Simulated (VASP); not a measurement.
# A vacancy on the Sn site in SnPHO3, part 7 of 17

How easily does a vacancy on the Sn site form in SnPHO3? The host is relaxed first, then a supercell is run with and without the defect. The start is a cell from a database of measured crystal structures.

VASP 6.6.1, plane waves and PAW; the level of theory is named at each step.

So far. Step 6 (Reference Sn): The run ended after 7 ionic steps, 0.003 eV below its first step, once forces and stress met EDIFFG = -0.02. Step 6 (Reference Sn): Energy at zero smearing: -8.49029 eV.

### 9. Relaxing the defect, charge 1, spin collinear

This step: PBEsol, spin-polarised, with small moments to start from; plane waves and PAW (Sn, P, O, H) (VASP 6.6.1).

This cell carries charge +1, set by NELECT and balanced by a uniform background.

File INCAR:

```
SYSTEM = Sn3P4H4O12
PREC = Normal
ENCUT = 400
EDIFF = 1E-05
NELM = 120
ISMEAR = 0
SIGMA = 0.05
LREAL = Auto
ALGO = Fast
GGA = PS
NELECT = 107
NBANDS = 90
ISPIN = 2
MAGMOM = 0 0 0 0 0 0 0 0.6 0 0.6 0 0 0 0.6 0 0 0.6 0 0 0 0 0 0
LORBIT = 11
LWAVE = True
LCHARG = .FALSE.
NCORE = 4
LASPH = .TRUE.
IBRION = 2
NSW = 50
ISIF = 2
EDIFFG = -0.03
POTIM = 0.4
MAXMIX = 40
ISYM = 0
```

File POSCAR:

```
Sn3P4H4O12
1.0
    3.5198677283     -6.0019108099     -0.0608272727
    3.5198677283      6.0019108099     -0.0608272727
   -4.9286754234      0.0000000000      8.0123231586
Sn P O H
3 4 12 4
Direct
    0.9637650000      0.2339792000      0.7746734200
    0.2339792000      0.9637650000      0.0246734200
    0.2339792000      0.9637650000      0.5246734200
    0.3581913000      0.6277837400      0.1966137000
    0.3619746800      0.6346825000      0.6965400600
    0.6346825000      0.3619746800      0.4465400600
    0.6346825000      0.3619746800      0.9465400600
    0.2111585500      0.6015106100      0.2898180200
    0.2026789600      0.5963559300      0.7883983700
    0.5941131400      0.1981482700      0.0391714100
    0.5963559300      0.2026789600      0.5383983700
    0.4300106000      0.8591836700      0.1652734300
    0.4300106000      0.8591836700      0.6652734300
    0.8727742800      0.4373078900      0.4211004900
    0.8591836700      0.4300106000      0.9152734300
    0.2425996500      0.3900313300      0.0382652800
    0.2480200500      0.4020251600      0.5397356000
    0.3865772400      0.2391233000      0.2906706600
    0.3900313300      0.2425996500      0.7882652800
    0.5971475100      0.7068709800      0.3084144400
    0.5971475100      0.7068709800      0.8084144400
    0.7068709800      0.5971475100      0.0584144400
    0.7068709800      0.5971475100      0.5584144400
```

File KPOINTS:

```
Automatic mesh
0
Gamma
2 2 2
0 0 0
```

The projector-augmented-wave data sets are Sn, P, O and H (PBE family, release 64).

Command:

```sh
$ mpirun -np 4 vasp_std
```

What it wrote:

```text
[... set-up lines as in an earlier step ...]
 entering main loop
       N       E                     dE             d eps       ncg     rms          rms(c)
DAV:   1     0.519705629745E+03    0.51971E+03   -0.43390E+04  2880   0.856E+02
DAV:   2    -0.113368571537E+03   -0.63307E+03   -0.60527E+03  3612   0.228E+02
DAV:   3    -0.160442788741E+03   -0.47074E+02   -0.46486E+02  3568   0.640E+01
DAV:   4    -0.161010334162E+03   -0.56755E+00   -0.56620E+00  3520   0.763E+00
DAV:   5    -0.161018914338E+03   -0.85802E-02   -0.85773E-02  3504   0.885E-01BRMIX: very serious problems
 the old and the new charge density differ
 old charge density:   108.00000 new  107.00000
    0.399E+01
RMM:   6    -0.143949229195E+03    0.17070E+02   -0.40836E+01  2880   0.170E+01    0.190E+01
RMM:   7    -0.145669463992E+03   -0.17202E+01   -0.65550E+00  2880   0.692E+00    0.132E+01
RMM:   8    -0.143881780001E+03    0.17877E+01   -0.13740E+00  2880   0.319E+00    0.771E+00
RMM:   9    -0.143688062600E+03    0.19372E+00   -0.10269E+00  2880   0.259E+00    0.548E+00
[...]
RMM:  20    -0.143395462800E+03   -0.16785E-03   -0.46467E-05  2546   0.276E-02    0.143E-02
RMM:  21    -0.143395483771E+03   -0.20970E-04   -0.14141E-05  2075   0.161E-02    0.651E-03
RMM:  22    -0.143395485298E+03   -0.15277E-05   -0.31672E-06  1981   0.576E-03
   1 F= -.14339549E+03 E0= -.14338899E+03  d E =-.143395E+03  mag=     0.0003
[... from here on, the cycles between the ionic steps are left out ...]
   2 F= -.14351162E+03 E0= -.14350432E+03  d E =-.116135E+00  mag=    -0.8324
   5 F= -.14424875E+03 E0= -.14424628E+03  d E =-.387143E+00  mag=    -0.9949
   9 F= -.14467086E+03 E0= -.14466757E+03  d E =-.191934E+00  mag=     0.3938
  13 F= -.14511181E+03 E0= -.14510987E+03  d E =-.260554E+00  mag=    -0.9219
  17 F= -.14553636E+03 E0= -.14553375E+03  d E =-.269373E+00  mag=    -0.6671
  21 F= -.14578304E+03 E0= -.14578253E+03  d E =-.130961E+00  mag=    -0.4915
  25 F= -.14605236E+03 E0= -.14605151E+03  d E =-.113861E+00  mag=    -0.4869
  29 F= -.14622412E+03 E0= -.14622346E+03  d E =-.455757E-01  mag=    -0.5006
  33 F= -.14630017E+03 E0= -.14629912E+03  d E =-.436910E-01  mag=    -0.5056
  37 F= -.14635293E+03 E0= -.14635174E+03  d E =-.234279E-01  mag=    -0.5049
  41 F= -.14639917E+03 E0= -.14639677E+03  d E =-.195771E-01  mag=    -0.5929
  45 F= -.14643276E+03 E0= -.14643247E+03  d E =-.100492E-01  mag=    -0.9981
  49 F= -.14648088E+03 E0= -.14648087E+03  d E =-.108041E-01  mag=    -0.9995
  50 F= -.14649142E+03 E0= -.14649142E+03  d E =-.213479E-01  mag=    -0.9999
[...]
writing wavefunctions
```

The job ended after 21 min (4 MPI ranks of Intel Xeon 6975P-C (Granite Rapids), shared host; peak memory 0.82 GiB).

OUTCAR, selected parts (step 9):

```text
 ion  position               nearest neighbor table
   1  0.964  0.234  0.775-  15 2.16   9 2.18  16 2.22  11 2.76   5 3.27
   2  0.234  0.964  0.025-  12 2.16  10 2.16  18 2.24   9 2.76   7 3.27
   3  0.234  0.964  0.525-  13 2.16  11 2.18  19 2.22   8 2.76   6 3.27
   4  0.358  0.628  0.197-  20 1.42   8 1.50  16 1.52  12 1.58
   5  0.362  0.635  0.697-  21 1.42  17 1.49  13 1.53   9 1.55   1 3.27
   6  0.635  0.362  0.447-  23 1.42  18 1.54  11 1.55  14 1.59   3 3.27
   7  0.635  0.362  0.947-  22 1.42  15 1.53  19 1.54  10 1.58   2 3.27
   8  0.211  0.602  0.290-   4 1.50   3 2.76
   9  0.203  0.596  0.788-   5 1.55   1 2.18   2 2.76
  10  0.594  0.198  0.039-   7 1.58   2 2.16
  11  0.596  0.203  0.538-   6 1.55   3 2.18   1 2.76
  12  0.430  0.859  0.165-   4 1.58   2 2.16
  13  0.430  0.859  0.665-   5 1.53   3 2.16
  14  0.873  0.437  0.421-   6 1.59
  15  0.859  0.430  0.915-   7 1.53   1 2.16
[...]
22  0.707  0.597  0.058-   7 1.42
  23  0.707  0.597  0.558-   6 1.42

 spin component 1
 k-point     1 :       0.0000    0.0000    0.0000
  band No.  band energies     occupation
    ...
     49      -0.3592      1.00000
     50      -0.2327      1.00000
     51      -0.0133      1.00000
     52       0.2530      1.00000
     53       0.5719      1.00000
     54       1.4315      0.00000
     55       2.2715      0.00000
     56       5.4225      0.00000
     57       5.8245      0.00000
     58       6.2973      0.00000
    ...

 k-point     2 :       0.5000    0.0000    0.0000
  band No.  band energies     occupation
    ...
     49      -0.3302      1.00000
     50      -0.2236      1.00000
     51       0.0388      1.00000
     52       0.2330      1.00000
     53       0.7174      1.00000
     54       1.5552      0.00000
     55       2.7287      0.00000
     56       5.4388      0.00000
     57       5.7968      0.00000
     58       5.8350      0.00000
    ...

  Total      -24.1185233    -12.7930722    -15.7056607     -0.1402110     -3.7390497     -0.9178125
  in kB     -115.3714466    -61.1959211    -75.1283471     -0.6707024    -17.8858204     -4.3903748
  external PRESSURE =     -83.8985716 kB  Pullay stress =       0.0000000 kB

 POSITION                                       TOTAL-FORCE (eV/Angst)
 -----------------------------------------------------------------------------------
      0.47690     -4.30300      6.21610         0.100723      0.083472     -0.058014
      4.33635      3.95979      0.27931         0.048214     -0.302455      0.081910
      1.53832      3.70369      4.09925        -0.028330     -0.131854     -0.064644
      2.44926      1.81339      1.65849         0.041070      0.264123      0.093395
     -0.04981      1.39848      5.58324         0.041618      0.251797     -0.297799
      1.51372     -1.53936      3.64740        -0.145690     -0.057559     -0.101300
     -1.17622     -1.59478      7.19026        -0.001886     -0.104041     -0.072500
      1.58708      3.02496      2.23211        -0.008711     -0.028393     -0.136351
     -0.90306      2.35933      6.51066        -0.149825      0.062483      0.124663
      2.78473     -2.43993      0.02222         0.013956     -0.077521      0.035900
      0.31859     -2.42367      4.16972        -0.104376      0.052925      0.053551
      3.88194      2.29371      1.33940         0.062396      0.042609     -0.038600
      1.34106      2.06309      5.21321         0.113587      0.095786     -0.001906
      2.94696     -2.06610      3.94928         0.206664     -0.037415     -0.006650
[...]
-----------------------------------------------------------------------------------
    total drift:                               -0.013320     -0.003786      0.013820

  FREE ENERGIE OF THE ION-ELECTRON SYSTEM (eV)
  ---------------------------------------------------
  free  energy   TOTEN  =      -146.4914216605 eV

  energy  without entropy=     -146.4914183070  energy(sigma->0) =     -146.49141998

 magnetization (x)
# of ion       s       p       d       tot
------------------------------------------
    1       -0.012  -0.003  -0.000  -0.015
    2       -0.256  -0.185  -0.001  -0.442
    3       -0.000   0.000  -0.000  -0.000
    4        0.000   0.000   0.000   0.000
    5       -0.000  -0.001   0.000  -0.001
    6       -0.000  -0.005   0.000  -0.005
    7        0.000  -0.000   0.000  -0.000
    8        0.000  -0.003   0.000  -0.003
    9       -0.005  -0.058   0.000  -0.063
   10       -0.002  -0.072   0.000  -0.074
   11       -0.000  -0.004   0.000  -0.004
   12       -0.001  -0.058   0.000  -0.059
   13       -0.000  -0.001   0.000  -0.001
[...]
--------------------------------------------------
tot         -0.299  -0.531  -0.002  -0.831

[... 4 parts as in an earlier step ...]

[... 16 further parts left out ...]
[key lines of the parts left out:]
E-fermi :   1.0945
```

CONTCAR:

```
Sn3P4H4O12
   1.00000000000000
     3.5198677282999999   -6.0019108099000000   -0.0608272727000000
     3.5198677282999999    6.0019108099000000   -0.0608272727000000
    -4.9286754233999996    0.0000000000000000    8.0123231585999992
  Sn              P               O               H
     3     4    12     4
Direct
     0.9759446416760673    0.2590058825213858    0.7851929599230214
     0.3173908566863582    0.9771456067930396    0.0446875003285934
     0.2743696841415361    0.8914548795449685    0.5204691294287954
     0.3470671458603867    0.6492027512328035    0.2145553282004178
     0.3694543802387487    0.6024601938419791    0.7042104440049944
     0.6677108669799161    0.4112323825235671    0.4634144337743807
     0.5990182965895310    0.3333054917479778    0.9044779802327214
     0.1730071963014608    0.6770060584349504    0.2850375187639592
     0.2488121224583179    0.6419078014244601    0.8193430529539428
     0.6050489536735535    0.1985237988178394    0.0088739136926543
     0.6159180702721556    0.2121013317678800    0.5266994673515252
     0.4845706959568199    0.8667344307649693    0.1774264197610035
     0.4811040099722089    0.8248422561565278    0.6605634621734414
     0.9440350580541751    0.5997948616105150    0.5046209825564916
     0.8384133327239895    0.4594667691137298    0.8901811160007189
     0.1954124735942799    0.3929710050687569    0.0613905755868863
     0.1955838613743197    0.3462511111794698    0.5545361153147540
     0.4799736306669949    0.2855202111625037    0.2760839092711303
     0.3485128391872455    0.1493045707184004    0.7303261987724036
     0.5422265018822050    0.6904935846042368    0.3461763806949076
     0.5974545743669737    0.6632367814788730    0.8136264715669006
     0.5762630800550514    0.5180043386409255    0.9831915457935495
     0.6155130872877086    0.5641547208502449    0.5484707638527964
```

Step by step (22 of 50):

| step | energy less that of the first step (eV) | largest force (eV/Å) |
| --- | --- | --- |
| 1 | 0.0000 | 2.3450 |
| 3 | -0.4661 | 1.6322 |
| 6 | -1.0683 | 1.1166 |
| 8 | -1.2743 | 0.9081 |
| 10 | -1.4435 | 1.0016 |
| 13 | -1.7163 | 1.3655 |
| 15 | -1.8715 | 1.5184 |
| 17 | -2.1409 | 0.8650 |
| 20 | -2.3160 | 0.9675 |
| 22 | -2.4645 | 0.6144 |
| 24 | -2.6133 | 0.6824 |
| 27 | -2.7831 | 1.0316 |
| 29 | -2.8286 | 0.5774 |
| 31 | -2.8610 | 0.8002 |
| 34 | -2.9220 | 0.2756 |
| 36 | -2.9506 | 0.2013 |
| 38 | -2.9719 | 0.3007 |
| 41 | -3.0037 | 0.3242 |
| 43 | -3.0204 | 0.8881 |
| 45 | -3.0373 | 0.3926 |
| 48 | -3.0746 | 0.4910 |
| 50 | -3.0959 | 0.3922 |

The atoms that moved most (Å):

| atom | dx | dy | dz | length |
| --- | --- | --- | --- | --- |
| O14 | 0.411 | 0.548 | 0.655 | 0.948 |
| H22 | -0.368 | 0.309 | -0.590 | 0.761 |
| O8 | 0.155 | 0.682 | -0.041 | 0.701 |
| Sn3 | -0.092 | -0.676 | -0.032 | 0.683 |
| O18 | 0.564 | -0.282 | -0.125 | 0.643 |
| O19 | -0.189 | -0.311 | -0.456 | 0.583 |
| H20 | -0.437 | 0.231 | 0.307 | 0.582 |
| H23 | -0.389 | 0.350 | -0.072 | 0.528 |

The relaxed structure:

```xyz
23
Lattice="3.5199 -6.0019 -0.0608 3.5199 6.0019 -0.0608 -4.9287 0.0000 8.0123" Properties=species:S:1:pos:R:3 pbc="T T T"
Sn    0.4769   -4.3030    6.2161
Sn    4.3363    3.9598    0.2793
Sn    1.5383    3.7037    4.0993
P     2.4493    1.8134    1.6585
P    -0.0498    1.3985    5.5832
P     1.5137   -1.5394    3.6474
P    -1.1762   -1.5948    7.1903
O     1.5871    3.0250    2.2321
O    -0.9031    2.3593    6.5107
O     2.7847   -2.4399    0.0222
O     0.3186   -2.4237    4.1697
O     3.8819    2.2937    1.3394
O     1.3411    2.0631    5.2132
O     2.9470   -2.0661    3.9493
O     0.1810   -2.2744    7.0535
O     1.7685    1.1857    0.4561
O    -0.8259    0.9043    4.4102
O     1.3337   -1.1671    2.1655
O    -1.8473   -1.1956    5.8213
H     2.6328    0.8899    2.6987
H     0.4274    0.3948    6.4424
H     3.9345   -0.3497   -0.2012
H     1.4490   -0.3082    4.3228
```

The run used up its steps with a largest force of 0.39 eV/Å at its last finished step, so it is continued.

(Continued in part 8 of 17.)

[Lines on the potential files, build, host, timing and source positions are cut from VASP's logs without a mark.]

[Logs are printed without paths, hosts, clocks, repeated set-up lines and the standing remarks that a program may print on its own settings, such as how far it seeks lower states.]

[Hosts, paths, dates, database ids (printed as entryN), source tags and the programs' standing remarks are cut or masked in the printed files.]

[In band tables of VASP the shares of atoms and orbitals are scaled to a sum of 1 inside the atoms' spheres.]

[Runs that stopped without an error message from VASP are left out.]
